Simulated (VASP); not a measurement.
Set up this calculation in VASP 6.6.1, as the native input.

```yaml
Task: md scan
Functional: LDA
Potentials_or_basis: VASP PAW LDA potentials, release 64 (Rb_sv, Br)
Cutoff: 330 eV
k_mesh: 6 × 6 × 6
Occupations: gaussian, width 0.03 eV
Spin: no spin polarisation
Mode_name: optical mode at Gamma along [111]
Step_ang: 0.01
Start_ang: -0.04
Mode_mass_amu: 41.2961
Ladder: scan
Ladder_role: tight
Further_INCAR_settings: ALGO = Normal; EDIFF = 1e-08; ISYM = 0; IBRION = 0; POTIM = 1; NSW = 9
```

The structure of RbBr lies in POSCAR:

```
RbBr
1.0
    4.1260773000      0.0000000000      0.0000000000
    0.0000000000      4.1260773000      0.0000000000
    0.0000000000      0.0000000000      4.1260773000
Rb Br
1 1
Direct
   -0.0027043884     -0.0027043884     -0.0027043884
    0.5028926979      0.5028926979      0.5028926979

    0.0027896289   0.0027896289   0.0027896289
   -0.0029838738  -0.0029838738  -0.0029838738
```

The cell comes from a database or a generator and needn't be the stable form of this composition.

One way to write it, as run:

INCAR

```
  GGA = CA
  PREC = Accurate
  ENCUT = 330
  EDIFF = 1E-8
  ALGO = Normal
  LREAL = False
  LASPH = True
  ISMEAR = 0
  SIGMA = 0.03
  ISYM = 0
  LWAVE = False
  LCHARG = False
  IBRION = 0
  SMASS = -2
  POTIM = 1
  NSW = 9
  NELMIN = 4
  KPAR = 2
```

KPOINTS

```
Automatic mesh
0
Gamma
  6 6 6
  0 0 0
```

Potentials or basis: VASP PAW LDA potentials, release 64 (Rb_sv, Br).

Run with:

```console
$ cat potpaw_LDA.64/Rb_sv/POTCAR potpaw_LDA.64/Br/POTCAR > POTCAR
$ mpirun -np 2 vasp_std > vasp.out
```

Wall time 24 s on 2 MPI ranks on Intel(R) Xeon(R) Platinum 8488C (Sapphire Rapids), with other jobs on the host, peak memory 0.2 GiB a rank.
